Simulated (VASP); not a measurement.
# GdSi2 (P6/mmm) in VASP: notebook

Runs on GdSi2. Level: LDA. Tasks: single point.

Program: VASP 6.6.1. These are calculated values, not measurements. Logs are shortened: lines on timing, memory, paths and dates and some standing lists are left out, and cuts for length are marked.

### Step 1. The cell of the first run

Symmetry: P6/mmm, No. 191, hexagonal system. The conventional cell has a = 3.845 Å, b = 3.845 Å, c = 3.857 Å, α = 90.00°, β = 90.00°, γ = 120.00°. Gd (site symmetry 6/mmm) has 12 Si at 2.94 Å and 8 Gd at 3.85 to 3.86 Å within 3.9 Å. Within 3.0 Å of Si (site symmetry -6m2) lie 3 Si at 2.22 Å and 6 Gd at 2.94 Å.

### Step 2. Single point, LDA, collinear spin, ferromagnetic start (16.46 Å³/atom)

INCAR

```
SYSTEM = GdSi2
PREC = Accurate
ENCUT = 520
EDIFF = 1E-6
ISMEAR = -1
SIGMA = 0.05
LREAL = .False.
LASPH = .True.
NELM = 150
ALGO = Normal
ISIF = 2
LWAVE = .False.
LCHARG = .True.
ISPIN = 2
MAGMOM = 7 0 0
LORBIT = 11
LMAXMIX = 6
GGA = CA
LELF = .True.
LVHAR = .True.
NBANDS = 24
```

KPOINTS

```
regular mesh
0
Gamma
  8 8 7
  0 0 0
```

POSCAR

```
GdSi2
1.0
    3.8452514205      0.0000000000      0.0000000000
   -1.9226257102      3.3300854141      0.0000000000
    0.0000000000      0.0000000000      3.8567990754
Gd Si
1 2
Direct
    0.0000000000      0.0000000000      0.0000000000
    0.6666666667      0.3333333333      0.5000000000
    0.3333333333      0.6666666667      0.5000000000
```

Potentials or basis: VASP PAW PBE potentials, release 64 (Gd, Si).

Launch:

```console
$ cat potpaw_PBE.64/Gd/POTCAR potpaw_PBE.64/Si/POTCAR > POTCAR
$ mpirun -np 1 vasp_std > vasp.out
```

OUTCAR:

```text
SYSTEM = GdSi2
   PREC = Accurate
   ENCUT = 520
   EDIFF = 1E-6
   ISMEAR = -1
   LREAL = .False.
   LASPH = .True.
   NELM = 150
   ISIF = 2
   ISPIN = 2
   LORBIT = 11
   GGA = CA

 ion  position               nearest neighbor table
   1  0.000  0.000  0.000-   2 2.94   3 2.94   2 2.94   3 2.94   3 2.94   3 2.94   2 2.94   2 2.94
                             2 2.94   2 2.94   3 2.94   3 2.94
   2  0.667  0.333  0.500-   3 2.22   3 2.22   3 2.22   1 2.94   1 2.94   1 2.94   1 2.94   1 2.94
                             1 2.94
   3  0.333  0.667  0.500-   2 2.22   2 2.22   2 2.22   1 2.94   1 2.94   1 2.94   1 2.94   1 2.94
                             1 2.94

  LATTYP: Found a hexagonal cell.
 ALAT       =     3.8452514205
 C/A-ratio  =     1.0030030949

  Lattice vectors:

 A1 = (   3.8452514205,   0.0000000000,   0.0000000000)
 A2 = (  -1.9226257102,   3.3300854141,   0.0000000000)
 A3 = (   0.0000000000,   0.0000000000,   3.8567990754)

Analysis of symmetry for initial positions (statically):
=====================================================================
 Subroutine PRICEL returns:
 Original cell was already a primitive cell.

 Routine SETGRP: Setting up the symmetry group for a
 hexagonal supercell.

 Subroutine GETGRP returns: Found 24 space group operations
 (whereof 24 operations were pure point group operations)
 out of a pool of 24 trial point group operations.

The static configuration has the point symmetry D_6h.

Analysis of symmetry for dynamics (positions and initial velocities):
=====================================================================
 Subroutine PRICEL returns:
 Original cell was already a primitive cell.

 Routine SETGRP: Setting up the symmetry group for a
 hexagonal supercell.

 Subroutine GETGRP returns: Found 24 space group operations
 (whereof 24 operations were pure point group operations)
 out of a pool of 24 trial point group operations.

The dynamic configuration has the point symmetry D_6h.

Analysis of structural, dynamic, and magnetic symmetry:
=====================================================================
 Subroutine PRICEL returns:
 Original cell was already a primitive cell.

 Routine SETGRP: Setting up the symmetry group for a
 hexagonal supercell.

 Subroutine GETGRP returns: Found 24 space group operations
 (whereof 24 operations were pure point group operations)
 out of a pool of 24 trial point group operations.

The overall configuration has the point symmetry D_6h.

 Subroutine INISYM returns: Found 24 space group operations
 (whereof 24 operations are pure point group operations),
 and found     1 'primitive' translations

----------------------------------------------------------------------------------------

                                     Primitive cell

  volume of cell :      49.3864

  direct lattice vectors                    reciprocal lattice vectors
     3.845251420  0.000000000  0.000000000     0.260061018  0.150146299  0.000000000
    -1.922625710  3.330085414  0.000000000     0.000000000  0.300292598  0.000000000
     0.000000000  0.000000000  3.856799075     0.000000000  0.000000000  0.259282369

  length of vectors
     3.845251420  3.845251420  3.856799075     0.300292598  0.300292598  0.259282369

  position of ions in fractional coordinates (direct lattice)
     0.000000000  0.000000000  0.000000000
     0.666666667  0.333333333  0.500000000
     0.333333333  0.666666667  0.500000000

  ion indices of the primitive-cell ions
   primitive index   ion index
                 1           1
                 2           2
                 3           3

----------------------------------------------------------------------------------------

 KPOINTS: regular mesh

Automatic generation of k-mesh.
 Grid dimensions read from file:
 generate k-points for:    8    8    7

 Generating k-lattice:

  Cartesian coordinates                     Fractional coordinates (reciprocal lattice)
     0.032507627  0.018768287  0.000000000     0.125000000 -0.000000000  0.000000000
     0.000000000  0.037536575  0.000000000     0.000000000  0.125000000  0.000000000
     0.000000000  0.000000000  0.037040338     0.000000000  0.000000000  0.142857143

  Length of vectors
     0.037536575  0.037536575  0.037040338

  Shift w.r.t. Gamma in fractional coordinates (k-lattice)
     0.000000000  0.000000000  0.000000000

 Subroutine IBZKPT returns following result:
 ===========================================

 Found     40 irreducible k-points:

 Following reciprocal coordinates:
            Coordinates               Weight
  0.000000  0.000000  0.000000      1.000000
  0.125000  0.000000  0.000000      6.000000
  0.250000  0.000000  0.000000      6.000000
  0.375000  0.000000  0.000000      6.000000
  0.500000  0.000000  0.000000      3.000000
  0.125000  0.125000  0.000000      6.000000
[... 16 lines left out ...]
  0.250000  0.000000  0.285714     12.000000
  0.375000  0.000000  0.285714     12.000000
 [... further k-points ...]
   k-points           NKPTS =     40   k-points in BZ     NKDIM =     40   number of bands    NBANDS=     24
   number of dos      NEDOS =    301   number of ions     NIONS =      3
   total plane-waves  NPLWV =  27000
   dimension x,y,z NGX =    30 NGY =   30 NGZ =   30
   dimension x,y,z NGXF=    60 NGYF=   60 NGZF=   60
   ions per type =               1   2
   NGX,Y,Z   is equivalent  to a cutoff of  12.97, 12.97, 12.93 a.u.
   NGXF,Y,Z  is equivalent  to a cutoff of  25.94, 25.94, 25.86 a.u.
 SYSTEM =  GdSi2
   PREC   = accura    normal or accurate (medium, high low for compatibility)
   ISTART =      0    job   : 0-new  1-cont  2-samecut
   ICHARG =      2    charge: 1-file 2-atom 10-const
   ISPIN  =      2    spin polarized calculation?
   LNONCOLLINEAR =      F non collinear calculations
   LSORBIT =      F    spin-orbit coupling
   LASPH  =      T    aspherical Exc in radial PAW
   ENCUT  =  520.0 eV  38.22 Ry    6.18 a.u.   7.15  7.15  7.17*2*pi/ulx,y,z
   NELM   =    150;   NELMIN=  2; NELMDL= -5     # of ELM steps
   EDIFF  = 0.1E-05   stopping-criterion for ELM
   LREAL  =      F    real-space projection
[... 7 lines left out ...]
   TEBEG  =    0.0;   TEEND  =   0.0 temperature during run
   PSTRESS=    0.0 pullay stress
   NELECT =      26.0000    total number of electrons
   NUPDOWN=      -1.0000    fix difference up-down
   EMIN   =  10.00;   EMAX   =-10.00  energy-range for DOS
   EFERMI =   0.00;   METHOD = LEGACY
   ISMEAR =    -1;   SIGMA  =   0.05  broadening in eV -4-tet -1-fermi 0-gaus
   EFERMI_NEDOS =   21; number of points for ismear=-14 and -15
   IALGO  =     38    algorithm
   IMIX   =      4    mixing-type and parameters
     AMIX     =   0.40;   BMIX     =  1.00
     AMIX_MAG =   1.60;   BMIX_MAG =  1.00
  volume/ion in A,a.u.               =      16.46       111.09
  Fermi-wavevector in a.u.,A,eV,Ry     =   1.321895  2.498019 23.774901  1.747406
  Thomas-Fermi vector in A             =   2.451615
   LORBIT       =     11    0 simple, 1 ext, 2 COOP (PROOUT), +10 PAW based schemes
   GGA     = CA    functional components
   LHFCALC =     F    Hartree Fock is set to
   AEXX    =    0.0000 exact exchange contribution
   IVDW    =     0    specifies the selected vdW correction
   LEPSILON=     F    determine dielectric tensor
   LRPA    =     F    only Hartree local field effects (RPA)
 spin polarized calculation
  energy-cutoff  :      520.00
  volume of cell :       49.39
 maximum number of plane-waves:      1344
 NGX is ok and might be reduce to    30
   NGX = 15   NGY = 15   NGZ = 15

 number of electron      25.9999998 magnetization       6.5571818

 Free energy of the ion-electron system (eV)
  ---------------------------------------------------
  ext. energy  EPLUGINS =         0.00000000
  ---------------------------------------------------
  free energy    TOTEN  =       -25.29246262 eV

  energy without entropy =      -25.27570605  energy(sigma->0) =      -25.28408434

 E-fermi :   8.0050     XC(G=0): -11.7437

 val. band max:        8.0044198442   @ k =   0.5000   0.0000   0.0000
 cond. band min:       8.0094732124   @ k =   0.2500   0.0000   0.0000
 fundamental gap:      0.0050533682
 Fermi energy:         8.0050137366

 spin component 1

 k-point     1 :       0.0000    0.0000    0.0000
  band No.  band energies     occupation
      1     -35.9883      1.00000
      2     -13.7522      1.00000
      3     -13.5654      1.00000
      4     -13.5654      1.00000
      5      -4.9025      1.00000
      6       4.1302      1.00000
[... 16 lines left out ...]
     23      12.3059      0.00000
     24      13.2467      0.00000
[... 598 lines left out ...]
      2     -13.9154      1.00000
      3     -13.8823      1.00000
      4     -13.6236      1.00000
      5      -2.7652      1.00000
      6       0.2425      1.00000
[... 16 lines left out ...]
     23      14.8174      0.00000
     24      15.1994      0.00000

 [... further k-points ...]

 spin component 2

 k-point     1 :       0.0000    0.0000    0.0000
  band No.  band energies     occupation
      1     -33.2453      1.00000
      2     -11.8085      1.00000
      3     -11.5721      1.00000
      4     -11.5721      1.00000
      5      -4.9140      1.00000
      6       4.3344      1.00000
[... 16 lines left out ...]
     23      12.9041      0.00000
     24      13.6437      0.00000
[... 598 lines left out ...]
      2     -12.0422      1.00000
      3     -11.9831      1.00000
      4     -11.6453      1.00000
      5      -2.7155      1.00000
      6       0.2633      1.00000
[... 16 lines left out ...]
     23      15.2413      0.00000
     24      15.4631      0.00000

 [... further k-points ...]

------------------------ aborting loop because EDIFF is reached ----------------------------------------

  FORCE on cell =-STRESS in cart. coord.  units (eV):
  Direction    XX          YY          ZZ          XY          YZ          ZX
  --------------------------------------------------------------------------------------
  -------------------------------------------------------------------------------------
  Total        5.2664445      5.2664445      2.3657869      0.0000000      0.0000000      0.0000000
  in kB      170.8523541    170.8523541     76.7501223      0.0000000      0.0000000      0.0000000
  external PRESSURE =     139.4849435 kB  Pullay stress =       0.0000000 kB

 VOLUME and BASIS-vectors are now :
 -----------------------------------------------------------------------------
  energy-cutoff  :      520.00
  volume of cell :       49.39
      direct lattice vectors                 reciprocal lattice vectors
     3.845251420  0.000000000  0.000000000     0.260061018  0.150146299  0.000000000
    -1.922625710  3.330085414  0.000000000     0.000000000  0.300292598  0.000000000
     0.000000000  0.000000000  3.856799075     0.000000000  0.000000000  0.259282369

 POSITION                                       TOTAL-FORCE (eV/Angst)
 -----------------------------------------------------------------------------------
      0.00000      0.00000      0.00000         0.000000      0.000000      0.000000
      1.92263      1.11003      1.92840         0.000000     -0.000000     -0.000000
     -0.00000      2.22006      1.92840        -0.000000      0.000000      0.000000
 -----------------------------------------------------------------------------------
    total drift:                                0.000000     -0.000000      0.000000

  FREE ENERGIE OF THE ION-ELECTRON SYSTEM (eV)
  ---------------------------------------------------
  free  energy   TOTEN  =       -25.2924626237 eV

  energy  without entropy=      -25.2757060501  energy(sigma->0) =      -25.28408434

 total charge

# of ion       s       p       d       f       tot
--------------------------------------------------
    1        2.019   5.578   0.706   7.072  15.375
    2        0.745   1.031   0.000   0.000   1.777
    3        0.745   1.031   0.000   0.000   1.777
--------------------------------------------------
tot          3.509   7.641   0.706   7.072  18.928

 magnetization (x)

# of ion       s       p       d       f       tot
--------------------------------------------------
    1       -0.006  -0.060   0.053   6.632   6.620
    2       -0.018  -0.031   0.000   0.000  -0.049
    3       -0.018  -0.031   0.000   0.000  -0.049
--------------------------------------------------
tot         -0.041  -0.122   0.053   6.632   6.522
```

Run time: 7.7 min. Hardware: 1 thread of Intel Xeon Platinum 8259CL at 2.50GHz (Skylake/Cascade Lake), shared host; peak memory 0.22 GiB.

Results:

```yaml
Free_energy: -25.2925 eV
Pressure: 13.9 GPa
Net_moment: 6.56 μB per cell
Site_moments: Gd +6.62; Si -0.05 μB
Valence_electrons_inside_the_program's_atomic_spheres: Gd 15.38; Si 1.78
```

Caveat: the stress differs along the axes, from 8 to 17 GPa; the PAW data sets were made with another functional, which shifts forces and pressure a little; spin-orbit coupling is left out, which moves the levels of the heavy elements; semilocal functionals describe open f shells poorly, which spoils levels, moments and volumes.

### Step 3. Single point, LDA, collinear spin, ferromagnetic start (17.43 Å³/atom)

This run uses another cell than the first one, of 17.43 Å³/atom.

INCAR

```
  PREC = Accurate
  ENCUT = 520
  EDIFF = 1E-6
  ISMEAR = -1
  SIGMA = 0.05
  LREAL = False
  LASPH = True
  NELM = 150
  ALGO = Normal
  ISIF = 2
  LWAVE = False
  LCHARG = False
  ISPIN = 2
  MAGMOM = 7 0 0
  LORBIT = 11
  LMAXMIX = 6
  GGA = CA
  NBANDS = 24
```

KPOINTS

```
regular mesh
0
Gamma
  8 8 7
```

POSCAR

```
GdSi2
1.0
    3.9192166293      0.0000000000      0.0000000000
   -1.9596083147      3.3941411639      0.0000000000
    0.0000000000      0.0000000000      3.9309864088
Gd Si
1 2
Direct
    0.0000000000      0.0000000000      0.0000000000
    0.6666666667      0.3333333333      0.5000000000
    0.3333333333      0.6666666667      0.5000000000
```

Potentials or basis: VASP PAW PBE potentials, release 64 (Gd, Si).

Launch:

```console
$ cat potpaw_PBE.64/Gd/POTCAR potpaw_PBE.64/Si/POTCAR > POTCAR
$ mpirun -np 1 vasp_std > vasp.out
```

Wall time 5.5 min (1 thread of Intel Xeon Platinum 8259CL at 2.50GHz (Skylake/Cascade Lake), shared host); peak memory 0.23 GiB.

The run converged. Its results:

```yaml
Free_energy: -25.4701 eV
Pressure: 6.1 GPa
Net_moment: 6.57 μB per cell
Site_moments: Gd +6.63; Si -0.05 μB
Valence_electrons_inside_the_program's_atomic_spheres: Gd 15.32; Si 1.73
```

Stress tensor (GPa, compression positive):
```
8.14 0.00 0.00
0.00 8.14 0.00
0.00 0.00 1.94
```

Levels at points of the mesh, in eV from the Fermi level:
Spin up:
```
           k point  band 13  band 14  band 15  band 16  band 17  band 18  band 19  band 20
(0.00, 0.00, 0.00)    -3.54    -3.54    -1.87    -1.83    -0.20     1.61     1.61     2.78
(0.50, 0.00, 0.00)    -3.71    -3.18    -2.86    -2.84     1.29     1.51     2.96     3.52
```
Spin down:
| k point | band 8 | band 9 | band 10 | band 11 | band 12 | band 13 |
| --- | --- | --- | --- | --- | --- | --- |
| (0.00, 0.00, 0.00) | -2.23 | -1.55 | -1.00 | 0.25 | 0.25 | 0.81 |
| (0.50, 0.00, 0.00) | -2.75 | -2.69 | 0.00 | 0.70 | 0.85 | 0.97 |

Caveat: the stress differs along the axes, from 2 to 8 GPa; the PAW data sets were made with another functional, which shifts forces and pressure a little; spin-orbit coupling is left out, which moves the levels of the heavy elements; semilocal functionals describe open f shells poorly, which spoils levels, moments and volumes. The state reached can hang on the start; a lower one may exist.
